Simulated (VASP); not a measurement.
**Cd2SeS: equation of state with PBEsol**

Cd2SeS:

```
Cd Se S
1.0
     4.29765    0.00000    0.00000
    -2.14883    3.72188    0.00000
     0.00000    0.00000    7.00787
Cd Se S
2 1 1
Direct
  0.33333 0.66667 0.00964
  0.00000 0.00000 0.49023
  0.33333 0.66667 0.62575
  0.00000 0.00000 0.12238
```

The cell comes from a database or a generator and needn't be the stable form of this composition.

* Program: VASP 6.6.1
* Task: equation of state
* Functional: PBEsol
* Potentials or basis: VASP PAW PBE potentials, release 64 (Cd, Se, S)
* Cutoff: 520 eV
* k mesh: 7 × 7 × 4
* Occupations: fermi-dirac, width 0.05 eV
* Spin: no spin polarisation

| Item | Value |
| --- | --- |
| Equilibrium volume | 26.56 Å³/atom |
| Bulk modulus at fixed shape and positions | 56 GPa |
| Pressure derivative of the bulk modulus | 4.7 |

Energy against volume, from the lowest point:
```
volume (Å³/atom)  energy (meV/atom)
          26.342               0.00
          26.902               0.40
          27.463               4.67
          28.023              12.36
          28.584              23.09
          29.144              36.51
          29.705              52.32
```

All runs of the series together: 3.7 min on 1 thread of Intel(R) Xeon(R) 6975P-C (Granite Rapids) (shared host).

Caveat: the cell was scaled at fixed shape and fractional positions, which overstates the stiffness of a crystal with free parameters, most of all of layers and chains; the PAW data sets were made with another functional, which shifts forces and pressure a little.
